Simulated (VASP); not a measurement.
# VClO (Pmmn) in VASP: single point with PBEsol+U

Aim: the single point of VClO with PBEsol+U.

Everything below comes from runs of VASP 6.6.1. Logs are shortened: lines on timing, memory, paths and dates and some standing lists are left out, and cuts for length are marked.

## Step 1: The cell of the first run

It takes space group Pmmn (No. 59, orthorhombic). The conventional cell has a = 3.300 Å, b = 3.780 Å, c = 7.910 Å, α = 90.00°, β = 90.00°, γ = 90.00°. Within 2.6 Å of V (site symmetry mm2) lie 4 O at 1.97 to 2.08 Å and 2 Cl at 2.37 Å. Cl (site symmetry mm2) has 2 V at 2.37 Å and 1 O at 2.97 Å within 3.1 Å. O (site symmetry mm2) has 4 V at 1.97 to 2.08 Å and 4 O at 2.61 Å within 2.7 Å.

## Step 2: Single point, PBEsol+U, collinear spin, ferromagnetic start

Input file INCAR:

```
SYSTEM = VClO
  PREC = Accurate
  ENCUT = 520
  EDIFF = 1E-6
  ISMEAR = -1
  SIGMA = 0.02
  LREAL = .FALSE.
  LASPH = .TRUE.
  NELM = 150
  ALGO = Normal
  ISIF = 2
  LWAVE = .FALSE.
  LCHARG = .FALSE.
  ISPIN = 2
  MAGMOM = 2 2 0 0 0 0
  LORBIT = 11
  LMAXMIX = 4
  LDAU = .TRUE.
  LDAUTYPE = 2
  LDAUL = 2 -1 -1
  LDAUU = 3.25 0 0
  LDAUJ = 0 0 0
  LDAUPRINT = 1
  GGA = PS
  NBANDS = 39
```

Input file KPOINTS:

```
Automatic mesh
0
G
  6 5 3
  0 0 0
```

Input file POSCAR:

```
VClO
1.0
    3.3000000000      0.0000000000      0.0000000000
    0.0000000000      3.7800000000      0.0000000000
    0.0000000000      0.0000000000      7.9100000000
V Cl O
2 2 2
Direct
    0.5000000000      0.0000000000      0.8840998585
    0.0000000000      0.5000000000      0.1159001415
    0.0000000000      0.0000000000      0.6693127326
    0.5000000000      0.5000000000      0.3306872674
    0.0000000000      0.0000000000      0.0448934488
    0.5000000000      0.5000000000      0.9551065512
```

Potentials or basis: VASP PAW PBE potentials, release 64 (V_sv, Cl, O).

Launch:

```sh
> cat potpaw_PBE.64/V_sv/POTCAR potpaw_PBE.64/Cl/POTCAR potpaw_PBE.64/O/POTCAR > POTCAR
> mpirun -np 1 vasp_std > vasp.out
```

OUTCAR:

```text
SYSTEM = VClO
   PREC = Accurate
   ENCUT = 520
   EDIFF = 1E-6
   ISMEAR = -1
   LREAL = .FALSE.
   LASPH = .TRUE.
   NELM = 150
   ISIF = 2
   ISPIN = 2
   LORBIT = 11
   GGA = PS

 ion  position               nearest neighbor table
   1  0.500  0.000  0.884-   6 1.97   6 1.97   5 2.08   5 2.08   3 2.37   3 2.37
   2  0.000  0.500  0.116-   5 1.97   5 1.97   6 2.08   6 2.08   4 2.37   4 2.37
   3  0.000  0.000  0.669-   1 2.37   1 2.37
   4  0.500  0.500  0.331-   2 2.37   2 2.37
   5  0.000  0.000  0.045-   2 1.97   2 1.97   1 2.08   1 2.08
   6  0.500  0.500  0.955-   1 1.97   1 1.97   2 2.08   2 2.08

  LATTYP: Found a simple orthorhombic cell.
 ALAT       =     3.3000000000
 B/A-ratio  =     1.1454545455
 C/A-ratio  =     2.3969696970

  Lattice vectors:

 A1 = (   3.3000000000,   0.0000000000,   0.0000000000)
 A2 = (   0.0000000000,   3.7800000000,   0.0000000000)
 A3 = (   0.0000000000,   0.0000000000,   7.9100000000)

Analysis of symmetry for initial positions (statically):
=====================================================================
 Subroutine PRICEL returns:
 Original cell was already a primitive cell.

 Routine SETGRP: Setting up the symmetry group for a
 simple orthorhombic supercell.

 Subroutine GETGRP returns: Found  8 space group operations
 (whereof  4 operations were pure point group operations)
 out of a pool of  8 trial point group operations.

The static configuration has the point symmetry C_2v.
 The point group associated with its full space group is D_2h.

Analysis of symmetry for dynamics (positions and initial velocities):
=====================================================================
 Subroutine PRICEL returns:
 Original cell was already a primitive cell.

 Routine SETGRP: Setting up the symmetry group for a
 simple orthorhombic supercell.

 Subroutine GETGRP returns: Found  8 space group operations
 (whereof  4 operations were pure point group operations)
 out of a pool of  8 trial point group operations.

The dynamic configuration has the point symmetry C_2v.
 The point group associated with its full space group is D_2h.

Analysis of structural, dynamic, and magnetic symmetry:
=====================================================================
 Subroutine PRICEL returns:
 Original cell was already a primitive cell.
[... 222 lines left out ...]
  o =  0.9214  v =  1.0000  0.0000  0.0000  0.0000  0.0000  0.0000  0.0000  0.0000  0.0000  0.0000      0.0000  0.0000  0.0000  0.0000  0.0000  0.0000  0.0000  0.0000  0.0000  0.0000

 number of electron      51.9999999 magnetization       4.0000502

 Free energy of the ion-electron system (eV)
  ---------------------------------------------------
  ext. energy  EPLUGINS =         0.00000000
  ---------------------------------------------------
  free energy    TOTEN  =       -40.51724015 eV

  energy without entropy =      -40.51724015  energy(sigma->0) =      -40.51724015

 E-fermi :   4.0526     XC(G=0):  -9.9523

 val. band max:        3.4872958226   @ k =   0.5000   0.4000   0.0000
 cond. band min:       4.9184317819   @ k =   0.5000   0.4000   0.3333
 fundamental gap:      1.4311359593
 Fermi energy:         4.0526059661

 spin component 1

 k-point     1 :       0.0000    0.0000    0.0000
  band No.  band energies     occupation
      1     -61.3156      1.00000
      2     -61.2929      1.00000
      3     -35.4191      1.00000
      4     -35.4013      1.00000
      5     -35.3305      1.00000
      6     -35.3217      1.00000
[... 973 lines left out ...]
     37      12.0440      0.00000
     38      12.0440      0.00000
 Fermi energy:         4.0526059661

 spin component 2

 k-point     1 :       0.0000    0.0000    0.0000
  band No.  band energies     occupation
      1     -59.4201      1.00000
      2     -59.3956      1.00000
      3     -33.7714      1.00000
      4     -33.6854      1.00000
      5     -33.6607      1.00000
      6     -33.5605      1.00000
[... 973 lines left out ...]
     37      12.5285      0.00000
     38      12.5285      0.00000
 [bands above 38 left out]

------------------------ aborting loop because EDIFF is reached ----------------------------------------

  FORCE on cell =-STRESS in cart. coord.  units (eV):
  Direction    XX          YY          ZZ          XY          YZ          ZX
  --------------------------------------------------------------------------------------
  -------------------------------------------------------------------------------------
  Total        1.4434922      1.6270112      1.1150734      0.0000000      0.0000000      0.0000000
  in kB       23.4392015     26.4191541     18.1063877      0.0000000      0.0000000      0.0000000
  external PRESSURE =      22.6549144 kB  Pullay stress =       0.0000000 kB

 VOLUME and BASIS-vectors are now :
 -----------------------------------------------------------------------------
  energy-cutoff  :      520.00
  volume of cell :       98.67
      direct lattice vectors                 reciprocal lattice vectors
     3.300000000  0.000000000  0.000000000     0.303030303  0.000000000  0.000000000
     0.000000000  3.780000000  0.000000000     0.000000000  0.264550265  0.000000000
     0.000000000  0.000000000  7.910000000     0.000000000  0.000000000  0.126422250

 POSITION                                       TOTAL-FORCE (eV/Angst)
 -----------------------------------------------------------------------------------
      1.65000      0.00000      6.99323         0.000000      0.000000     -0.080133
      0.00000      1.89000      0.91677         0.000000      0.000000      0.080133
      0.00000      0.00000      5.29426         0.000000      0.000000     -0.092413
      1.65000      1.89000      2.61574         0.000000      0.000000      0.092413
      0.00000      0.00000      0.35511         0.000000      0.000000      0.056599
      1.65000      1.89000      7.55489         0.000000      0.000000     -0.056599
 -----------------------------------------------------------------------------------
    total drift:                                0.000000      0.000000      0.000000

  FREE ENERGIE OF THE ION-ELECTRON SYSTEM (eV)
  ---------------------------------------------------
  free  energy   TOTEN  =       -40.5172401531 eV

  energy  without entropy=      -40.5172401531  energy(sigma->0) =      -40.51724015

 total charge

# of ion       s       p       d       tot
------------------------------------------
    1        2.230   6.224   2.893  11.347
    2        2.230   6.224   2.893  11.347
    3        1.592   3.531   0.000   5.122
    4        1.592   3.531   0.000   5.122
    5        1.553   3.512   0.000   5.065
    6        1.553   3.512   0.000   5.065
--------------------------------------------------
tot         10.750  26.534   5.787  43.070

 magnetization (x)

# of ion       s       p       d       tot
------------------------------------------
    1        0.020   0.015   1.872   1.908
    2        0.020   0.015   1.872   1.908
    3       -0.000  -0.015   0.000  -0.015
    4       -0.000  -0.015   0.000  -0.015
    5       -0.003  -0.014   0.000  -0.017
    6       -0.003  -0.014   0.000  -0.017
--------------------------------------------------
tot          0.034  -0.027   3.744   3.751
```

OSZICAR:

```text
N       E                     dE             d eps       ncg     rms          rms(c)
DAV:   1     0.613174978825E+03    0.61317E+03   -0.28241E+04  3912   0.132E+03
DAV:   2    -0.296233110601E+00   -0.61347E+03   -0.58354E+03  4074   0.409E+02
DAV:   3    -0.458961654712E+02   -0.45600E+02   -0.44946E+02  4422   0.119E+02
DAV:   4    -0.466763665372E+02   -0.78020E+00   -0.77898E+00  4370   0.162E+01
DAV:   5    -0.466888247128E+02   -0.12458E-01   -0.12456E-01  4549   0.205E+00    0.312E+01
DAV:   6    -0.402081926734E+02    0.64806E+01   -0.48240E+01  4462   0.493E+01    0.136E+01
DAV:   7    -0.400652618342E+02    0.14293E+00   -0.90121E+00  4052   0.261E+01    0.121E+01
DAV:   8    -0.403704566846E+02   -0.30519E+00   -0.12623E+00  4414   0.645E+00    0.647E+00
DAV:   9    -0.404757502703E+02   -0.10529E+00   -0.38361E-01  4762   0.558E+00    0.141E+00
DAV:  10    -0.405064153377E+02   -0.30665E-01   -0.74086E-02  4087   0.184E+00    0.108E+00
DAV:  11    -0.405150504556E+02   -0.86351E-02   -0.10694E-02  4275   0.662E-01    0.398E-01
DAV:  12    -0.405170212626E+02   -0.19708E-02   -0.28820E-03  4239   0.357E-01    0.235E-01
DAV:  13    -0.405171450788E+02   -0.12382E-03   -0.52693E-04  4214   0.203E-01    0.721E-02
DAV:  14    -0.405172139893E+02   -0.68911E-04   -0.16999E-04  4618   0.868E-02    0.345E-02
DAV:  15    -0.405172359288E+02   -0.21939E-04   -0.29073E-05  4438   0.308E-02    0.211E-02
DAV:  16    -0.405172399103E+02   -0.39816E-05   -0.10918E-05  3689   0.166E-02    0.763E-03
DAV:  17    -0.405172401531E+02   -0.24282E-06   -0.86282E-07  2755   0.661E-03
   1 F= -.40517240E+02 E0= -.40517240E+02  d E =-.202012E-13  mag=     4.0000
```

stdout:

```text
POSCAR found type information on POSCAR V ClO
 POSCAR found :  3 types and       6 ions
 scaLAPACK will be used
 -----------------------------------------------------------------------------
|                                                                             |
|                                                                             |
|     You enforced a specific xc type in the INCAR file but a different       |
|     I HOPE YOU KNOW WHAT YOU ARE DOING!                                     |
|                                                                             |
 -----------------------------------------------------------------------------

 LDA part: xc-table for (Slater+PW92), standard interpolation
 POSCAR, INCAR and KPOINTS ok, starting setup
 FFT: planning ... GRIDC
 FFT: planning ... GRID_SOFT
 FFT: planning ... GRID
 WAVECAR not read
 entering main loop
```

Wall time 2 min (1 thread of Intel Xeon Platinum 8488C (Sapphire Rapids), shared host); peak memory 0.32 GiB.

Results:

```yaml
Free_energy: -40.5172 eV
Pressure: 2.3 GPa
Largest_force: 0.092 eV/Å
Band_gap_on_the_k_mesh: 1.43 eV (least direct gap 1.45 eV)
Net_moment: 4.00 μB per cell
Site_moments: V +1.91; Cl -0.01; O -0.02 μB
Valence_electrons_inside_the_program's_atomic_spheres: V 11.35; Cl 5.12; O 5.07
```

Forces on the atoms (eV/Å):
```
V    0.000  0.000 -0.080
V    0.000  0.000  0.080
Cl   0.000  0.000 -0.092
Cl   0.000  0.000  0.092
O    0.000  0.000  0.057
O    0.000  0.000 -0.057
```

Eigenvalues of the final occupation matrices:
```
    site  spin  trace               eigenvalues
site 1 d     1   2.40  0.11 0.22 0.23 0.91 0.92
site 1 d     2   0.52  0.04 0.05 0.08 0.17 0.19
site 2 d     1   2.40  0.11 0.22 0.23 0.91 0.92
site 2 d     2   0.52  0.04 0.05 0.08 0.17 0.19
```

Caveat: the PAW data sets were made with another functional, which shifts forces and pressure a little.
